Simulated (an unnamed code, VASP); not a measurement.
## Cross-check of SnO2 between VASP and the unnamed code

One calculation is typed for both programs; each brings its own data sets. How far apart do they land? The cell is taken from a series of runs on this material, whose earlier steps may have relaxed, scaled, displaced or heated it; both programs get it as it stands.

Method: plane waves, with VASP 6.6.1 beside it; PBEsol, in the unnamed code.

### 1. The structure

It takes space group P6_3/mmc (No. 194, hexagonal). Conventional cell: a = 3.231 Å, b = 3.231 Å, c = 10.791 Å, α = 90.00°, β = 90.00°, γ = 120.00°. Nearest to Sn lie 6 O at 2.11 Å. Nearest to O lie 3 Sn at 2.11 Å. Farther neighbours and most contacts between anions are not listed.

### 2. The unnamed code: single point, PBEsol

The unnamed code runs on its PAW soft_1 files.

A single point takes one fixed geometry, so differences don't come from the geometry; what else differs is listed under the comparison.

The input, input.yaml:

```yaml
crystal:
  lattice:
    - [3.2305756168, 0.0, 0.0]
    - [-1.6152878084, 2.797760553, 0.0]
    - [0.0, 0.0, 10.790562]
  atoms:
    - { symbol: Sn, position: [0.0, 0.0, 0.0] }
    - { symbol: Sn, position: [0.0, 0.0, 0.5] }
    - { symbol: O, position: [0.33333333, 0.66666667, 0.9078345847] }
    - { symbol: O, position: [0.33333333, 0.66666667, 0.5921654153] }
    - { symbol: O, position: [0.66666667, 0.33333333, 0.0921654153] }
    - { symbol: O, position: [0.66666667, 0.33333333, 0.4078345847] }
kpoints:
  mp_grid: { grid: [12, 12, 4] }
scf:
  occupations: { method: fixed }
hamiltonian:
  xc: pbesol
  pseudopotentials:
    kind: paw
    frozen_core: stored
    paw: { folder: soft_1 }
    xc_functional: pbe
output:
  forces: false
  stress: false
  efg: { quadrupole_moments_barn: { O: -0.02558 } }
```

Launch:

```
dft run input.yaml --threads 4 --pin off --max-ram 8192MiB --backend cpu --events-out ev --progress --plain --runs-dir out
```

Numbers of over 12 decimals in the logs are rounded to 6 here.

What it wrote:

```text
Sn: output.efg is read without spin–orbit coupling, which moves field gradients at and beside such atoms by some per cent and up to a factor of two; PAW files take it under magnetization.noncollinear and magnetization.spin_orbit
Engine: dft, aarch64-unknown-linux-gnu
Pseudopotentials: kind: paw
Pseudopotential: Sn, paw, valence charge 14, recommended cutoff 420 eV (normal), soft_1/Sn.paw
Pseudopotential: O, paw, valence charge 6, recommended cutoff 420 eV (normal), soft_1/O.paw
Functional definition: PBEsol
  exchange = pbesol_x
  correlation = pbesol_c
Crystal: 6 atoms, lattice volume = 97.529 Å³
Basis set: ecut = 420 eV, 1933 PW (Γ)
Bands: 32, of which v1, the nominal top of the filled ones, is band 26 counted from 1 (25 counted from 0)
Symmetry: 24 space group operations
Space group: P63/mmc (ITA 194), of the structure as read, at distance tolerance 4.6e-5 Å
k-points: 57 of 576
Non-local potential: Sn, projectors of the file, l = 0: 2, l = 1: 2, l = 2: 2, l = 3: 1
Non-local potential: O, projectors of the file, l = 0: 2, l = 1: 2, l = 2: 1
PAW form: soft (Blöchl's): semilocal exchange-correlation on the pseudo side does not see the compensation charge
PAW frozen core: Sn, as the file was generated: the input asks for it (`frozen_core: stored`)
PAW frozen core: O, as the file was generated: the input asks for it (`frozen_core: stored`)
PAW one-centre angular grid: Sn, 590 points (default); XC on 64 Gauss nodes
PAW one-centre angular grid: O, 110 points (default); XC on 64 Gauss nodes
Initial density: superposition of atomic densities (chi_scale 0.1, normalization cell, long waves kept (reshape's long-wave potential 0.16 eV rms))
Initial wavefunctions: pseudopotential atomic-orbital guess
Functional: x = pbesol(κ = 0.804, μ = 0.123457), c = pbesol(β = 0.046)
SCF iter   1: F=—  HF=-14142.734622 eV  |F-HF|=—  |Δ(HF+E_count)|=         —  Δρ=5.43e-2  dr2=2.38e0  ethr=3.10e-3  ⟨swp⟩=4.3  Hψ=7121  notcnv=0  defer=227
preconditioner: auto → Resta (q_TF=auto, 2.457 Å⁻¹)  ε∞=3.0  [insulator: Δε(μ)=2.355 eV  Ē_g=19.053 eV  n_scr=26 (ndim 8)  ℏωp=27.1 eV  f_vac=0.209  ε∞_Penn≈3.0]
SCF iter   2: F=—  HF=-14142.224010 eV  |F-HF|=—  |Δ(HF+E_count)|=   5.11e-1  Δρ=2.82e-2  dr2=5.91e-1  ethr=3.10e-3  ⟨swp⟩=3.0  Hψ=3876  notcnv=0  defer=228
SCF iter   3: F=—  HF=-14142.109617 eV  |F-HF|=—  |Δ(HF+E_count)|=   1.14e-1  Δρ=8.37e-3  dr2=8.41e-2  ethr=1.14e-3  ⟨swp⟩=2.9  Hψ=3218  notcnv=0  defer=171
automatic band count: iteration 3 solves 31 bands in place of 32: the levels show a gap, and the empty bands left out lie too high to hold charge; the band table lists the bands solved (type scf.n_extra_bands for more)
SCF iter   4: F=—  HF=-14142.099540 eV  |F-HF|=—  |Δ(HF+E_count)|=   1.01e-2  Δρ=2.56e-3  dr2=5.31e-3  ethr=1.62e-4  ⟨swp⟩=2.1  Hψ=2580  notcnv=0  defer=171
SCF iter   5: F=—  HF=-14142.104610 eV  |F-HF|=—  |Δ(HF+E_count)|=   5.07e-3  Δρ=7.95e-4  dr2=7.13e-4  ethr=1.02e-5  ⟨swp⟩=2.5  Hψ=2491  notcnv=0  defer=171
SCF iter   6: F=—  HF=-14142.106639 eV  |F-HF|=—  |Δ(HF+E_count)|=   2.03e-3  Δρ=1.23e-4  dr2=2.04e-5  ethr=1.37e-6  ⟨swp⟩=2.2  Hψ=2693  notcnv=0  defer=171
SCF iter   7: F=—  HF=-14142.106747 eV  |F-HF|=—  |Δ(HF+E_count)|=   1.09e-4  Δρ=2.77e-5  dr2=8.34e-7  ethr=3.92e-8  ⟨swp⟩=3.3  Hψ=3598  notcnv=0  defer=166
SCF iter   8: F=-14142.106751 eV  HF=-14142.106751 eV  |F-HF|=4.57e-8  |Δ(HF+E_count)|=   3.47e-6  Δρ=5.95e-6  dr2=2.99e-8  ethr=1.92e-10  ⟨swp⟩=4.1  Hψ=4736  notcnv=0
SCF 1 converged in 8 iterations: F = -14142.106751 eV  dr2 = 2.99e-8
  greatest PAW one-centre occupation: 0.996 electrons in one spin orbital (limit 2), on the Sn atom at site 1 (counted from 0), in its partial waves of l = 2
SCF converged after 8 iterations
Free energy (F): -14142.106751 eV
Harris-Foulkes:  -14142.106751 eV  (|F-HF|=4.57e-8)
Internal energy: -14142.106751 eV  (E = F + TS)
E sigma→0 (E₀):  -14142.106751 eV
Fermi energy:    4.516765 eV
--- Per-component energies (eV) ---
  E_band       = -346.857127
  E_kinetic    = 1010.182636
  E_local      = -5292.127643  (includes V_loc(G=0)·N_el)
  E_nonlocal   = 497.827578
  E_hartree    = 2393.545301
  E_xc         = -529.672881
  E_vxc        = -520.967338  (∫ρ·V_xc dr)
  E_paw        = -9226.001572  (= ΣΔE_a)
  E_vpaw       = -828.868581  (= ΣTr[D̂ρ^β])
  E_aug_tail   = 0.003691  (compensation charges beyond the density's cutoff)
  E_ewald      = -2995.863862
  E_smearing   = -0.000000  (= −TS)
  E_closure    = 0.000000  (closes the sum)
  Σ components = -14142.106751   (vs F -14142.106751, Δ=0.00e0)
--- PAW observables at the nuclei: V_zz in 10²¹ V/m², potentials from the cell's mean, atoms counted from 1 ---
  atom   1  Sn V_zz =   +12.281798   η = 0.0000   by run symmetry: allowed
            electrostatic potential = -8169.386905 V   contact ρ = none
  atom   2  Sn V_zz =   +12.281798   η = 0.0000   by run symmetry: allowed
            electrostatic potential = -8169.386905 V   contact ρ = none
  atom   3  O  V_zz =    -7.290320   η = 0.0000   by run symmetry: allowed   C_q = +4.5092 MHz
            electrostatic potential = -621.566799 V   contact ρ = none
  atom   4  O  V_zz =    -7.290320   η = 0.0000   by run symmetry: allowed   C_q = +4.5092 MHz
            electrostatic potential = -621.566799 V   contact ρ = none
  atom   5  O  V_zz =    -7.290320   η = 0.0000   by run symmetry: allowed   C_q = +4.5092 MHz
            electrostatic potential = -621.566799 V   contact ρ = none
  atom   6  O  V_zz =    -7.290320   η = 0.0000   by run symmetry: allowed   C_q = +4.5092 MHz
            electrostatic potential = -621.566799 V   contact ρ = none
```

Run time: 3.1 s. Hardware: 4 threads of Arm Neoverse V1, shared host; peak memory 0.46 GiB.

In the SCF lines HF is the Harris–Foulkes energy and dr2 the Hartree energy of the density residual, in eV; the loop may stop once dr2 is under the threshold and the program's other checks hold. Hψ counts applications of the Hamiltonian.

### 3. VASP: single point, PBEsol

The same cell, functional and mesh now go to VASP, with its own data sets.

Lines of VASP's logs that name or quote its potential files are left out.

The input, INCAR:

```
SYSTEM = SnO2
PREC = Accurate
ENCUT = 520
EDIFF = 1E-06
NELM = 120
ISMEAR = 0
SIGMA = 0.01
LREAL = .FALSE.
ALGO = Normal
GGA = PS
NBANDS = 32
LORBIT = 11
LWAVE = .FALSE.
LCHARG = .FALSE.
ISIF = 2
LASPH = .TRUE.
GGA_COMPAT = .FALSE.
EFERMI = MIDGAP
KPAR = 2
```

The input, POSCAR:

```
SnO2
1.0
    3.2305756168      0.0000000000      0.0000000000
   -1.6152878084      2.7977605530      0.0000000000
    0.0000000000      0.0000000000     10.7905620000
Sn O
2 4
Direct
    0.0000000000      0.0000000000      0.0000000000
    0.0000000000      0.0000000000      0.5000000000
    0.3333333300      0.6666666700      0.9078345847
    0.3333333300      0.6666666700      0.5921654153
    0.6666666700      0.3333333300      0.0921654153
    0.6666666700      0.3333333300      0.4078345847
```

The input, KPOINTS:

```
Automatic mesh
0
Gamma
12 12 4
0 0 0
```

The projector-augmented-wave data sets are Sn_d and O (PBE family, release 64).

Launch:

```
mpirun -np 2 vasp_std
```

What it wrote:

```text
[banner, memory and clock lines left out]
running    2 mpi-ranks, on    1 nodes
 distrk:  each k-point on    1 cores,    2 groups
 distr:  one band on    1 cores,    1 groups

 POSCAR found type information on POSCAR SnO
 POSCAR found :  2 types and       6 ions
|                                                                             |
|               ----> ADVICE to this user running VASP <----                  |
|                                                                             |
|     You enforced a specific xc type in the INCAR file but a different       |
|     [... a line on the potential file left out ...]
|     I HOPE YOU KNOW WHAT YOU ARE DOING!                                     |
|                                                                             |

 LDA part: xc-table for (Slater+PW92), standard interpolation
 POSCAR, INCAR and KPOINTS ok, starting setup
 FFT: planning ... GRIDC
 FFT: planning ... GRID_SOFT
 FFT: planning ... GRID
 WAVECAR not read
 entering main loop
       N       E                     dE             d eps       ncg     rms          rms(c)
DAV:   1     0.645971017861E+03    0.64597E+03   -0.26169E+04  3952   0.229E+03
DAV:   2     0.577372851687E+02   -0.58823E+03   -0.56367E+03  4240   0.647E+02
DAV:   3    -0.388580871172E+02   -0.96595E+02   -0.94978E+02  4304   0.219E+02
DAV:   4    -0.436938473767E+02   -0.48358E+01   -0.48170E+01  4408   0.564E+01
DAV:   5    -0.438470404096E+02   -0.15319E+00   -0.15315E+00  4640   0.100E+01    0.142E+01
DAV:   6    -0.385376826570E+02    0.53094E+01   -0.20466E+01  5632   0.680E+01    0.578E+00
DAV:   7    -0.385853351132E+02   -0.47652E-01   -0.19324E+00  4032   0.826E+00    0.320E+00
DAV:   8    -0.385399505719E+02    0.45385E-01   -0.28172E-01  5512   0.459E+00    0.800E-01
DAV:   9    -0.385286501656E+02    0.11300E-01   -0.61430E-02  5808   0.339E+00    0.141E-01
DAV:  10    -0.385305038734E+02   -0.18537E-02   -0.72820E-03  4984   0.900E-01    0.805E-02
DAV:  11    -0.385306981702E+02   -0.19430E-03   -0.85371E-04  5696   0.325E-01    0.261E-02
DAV:  12    -0.385307430973E+02   -0.44927E-04   -0.75305E-05  4456   0.558E-02    0.210E-02
DAV:  13    -0.385307463015E+02   -0.32042E-05   -0.32041E-05  4888   0.580E-02    0.181E-03
DAV:  14    -0.385307467841E+02   -0.48261E-06   -0.31177E-06  3768   0.131E-02
   1 F= -.38530747E+02 E0= -.38530747E+02  d E =0.000000E+00
```

Parts of OUTCAR (step 3):

```text
ion  position               nearest neighbor table
   1  0.000  0.000  0.000-   3 2.11   5 2.11   5 2.11   3 2.11   5 2.11   3 2.11
   2  0.000  0.000  0.500-   4 2.11   6 2.11   6 2.11   4 2.11   6 2.11   4 2.11
   3  0.333  0.667  0.908-   1 2.11   1 2.11   1 2.11
   4  0.333  0.667  0.592-   2 2.11   2 2.11   2 2.11
   5  0.667  0.333  0.092-   1 2.11   1 2.11   1 2.11
   6  0.667  0.333  0.408-   2 2.11   2 2.11   2 2.11

  LATTYP: Found a hexagonal cell.
 ALAT       =     3.2305756168
 C/A-ratio  =     3.3401360253

 Subroutine GETGRP returns: Found 24 space group operations
 (whereof 12 operations were pure point group operations)

The static configuration has the point symmetry D_3d.
 The point group associated with its full space group is D_6h.

 Found     57 irreducible k-points:

   k-points           NKPTS =     57   k-points in BZ     NKDIM =     57   number of bands    NBANDS=     32

   dimension x,y,z NGX =    24 NGY =   24 NGZ =   80
   dimension x,y,z NGXF=    48 NGYF=   48 NGZF=  160

   ENCUT  =  520.0 eV  38.22 Ry    6.18 a.u.   6.01  6.01 20.06*2*pi/ulx,y,z

   NELECT =      52.0000    total number of electrons

 k-points in reciprocal lattice and weights: Automatic mesh
   0.00000000  0.00000000  0.00000000       0.002
   0.08333333 -0.00000000  0.00000000       0.010
   0.16666667  0.00000000  0.00000000       0.010
   0.25000000 -0.00000000  0.00000000       0.010
   0.33333333 -0.00000000  0.00000000       0.010
   0.41666667 -0.00000000  0.00000000       0.010
   0.50000000 -0.00000000  0.00000000       0.005
   0.08333333  0.08333333  0.00000000       0.010
   0.16666667  0.08333333  0.00000000       0.021
[...]
0.33333333  0.25000000  0.50000000       0.021
   0.33333333  0.33333333  0.50000000       0.003

 average (electrostatic) potential at core
       1-102.9110       2-102.9110       3 -71.3614       4 -71.3614       5 -71.3614
       6 -71.3614

 E-fermi :   3.0459

 k-point     1 :       0.0000    0.0000    0.0000
  band No.  band energies     occupation
    ...
     22       1.0598      2.00000
     23       1.0598      2.00000
     24       1.0804      2.00000
     25       1.0804      2.00000
     26       1.5457      2.00000
     27       4.0864      0.00000
     28       4.7775      0.00000
     29       7.3710      0.00000
     30       7.7081      0.00000
     31      12.0248      0.00000
    ...

 k-point     2 :       0.0833   -0.0000    0.0000
  band No.  band energies     occupation
    ...
     22       0.9267      2.00000
     23       1.1616      2.00000
     24       1.1836      2.00000
     25       1.2989      2.00000
     26       1.6999      2.00000
     27       4.4828      0.00000
     28       5.0851      0.00000
     29       7.6007      0.00000
     30       7.9711      0.00000
     31      11.6718      0.00000
    ...

 k-point     3 :       0.1667    0.0000    0.0000
  band No.  band energies     occupation
    ...
     22       0.7857      2.00000
     23       1.2884      2.00000
     24       1.3134      2.00000
     25       1.4284      2.00000
     26       1.8354      2.00000
     27       5.3548      0.00000
     28       5.7920      0.00000
     29       8.1271      0.00000
     30       8.6021      0.00000
     31      11.0072      0.00000
    ...

  Total       -2.1200952     -2.1200952     -0.0113035      0.0000000     -0.0000000      0.0000000
  in kB      -34.8282323    -34.8282323     -0.1856900      0.0000000     -0.0000000      0.0000000
  external PRESSURE =     -23.2807182 kB  Pullay stress =       0.0000000 kB

  energy-cutoff  :      520.00
  volume of cell :       97.53
      direct lattice vectors                 reciprocal lattice vectors
     3.230575617  0.000000000  0.000000000     0.309542360  0.178714365  0.000000000
    -1.615287808  2.797760553  0.000000000     0.000000000  0.357428730  0.000000000
     0.000000000  0.000000000 10.790562000     0.000000000  0.000000000  0.092673579

 POSITION                                       TOTAL-FORCE (eV/Angst)
 -----------------------------------------------------------------------------------
      0.00000      0.00000      0.00000        -0.000000      0.000000      0.000000
      0.00000      0.00000      5.39528        -0.000000      0.000000      0.000000
     -0.00000      1.86517      9.79605         0.000000     -0.000000      0.056905
     -0.00000      1.86517      6.38980         0.000000      0.000000     -0.056905
      1.61529      0.93259      0.99452        -0.000000     -0.000000     -0.056905
      1.61529      0.93259      4.40076        -0.000000     -0.000000      0.056905
 -----------------------------------------------------------------------------------
    total drift:                                0.000000     -0.000000      0.000000

  FREE ENERGIE OF THE ION-ELECTRON SYSTEM (eV)
  ---------------------------------------------------
  free  energy   TOTEN  =       -38.5307467841 eV

  energy  without entropy=      -38.5307467841  energy(sigma->0) =      -38.53074678

 total charge
# of ion       s       p       d       tot
------------------------------------------
    1        0.919   1.055  10.315  12.289
    2        0.919   1.055  10.315  12.289
    3        1.572   3.409   0.000   4.981
    4        1.572   3.409   0.000   4.981
    5        1.572   3.409   0.000   4.981
    6        1.572   3.409   0.000   4.981
--------------------------------------------------
tot          8.125  15.746  20.630  44.502

[... 3 further parts left out ...]
```

The run ends at a pressure of -2.33 GPa, with forces up to 0.057 eV/Å.

### 4. Comparison

Known differences besides the potentials themselves: fixed occupations in the unnamed code, narrow Gaussian smearing in VASP; the cutoff is 420 eV in the unnamed code and 520 eV in VASP. Total energies have different zeros and are not compared.

Both answers:

| quantity | unnamed code | VASP | difference |
| --- | --- | --- | --- |
| gap on the k mesh (eV) | 2.101 | 2.081 | +0.020 |

A gap on the mesh is an upper bound, since the band edges may lie between its points.

### 5. Results

```json
{
  "difference in gap on the k mesh (single point, PBEsol)": "0.020 eV"
}
```

In words: The difference in gap on the k mesh is 0.020 eV (single point, PBEsol), within the 0.08 eV picked in this series as the mark of a large difference. Such differences can come from data sets, numerical settings and the points named under the comparisons, not from the functional's error against experiment.

[Lines on the potential files, build, host, timing and source positions are cut from VASP's logs without a mark.]

[Logs are printed without paths, hosts, clocks, repeated set-up lines and the standing remarks that a program may print on its own settings, such as how far it seeks lower states.]

[Hosts, paths, dates, database ids (printed as entryN), source tags and the programs' standing remarks are cut or masked in the printed files.]

[VASP runs that did not converge can be left out without a line of their own.]
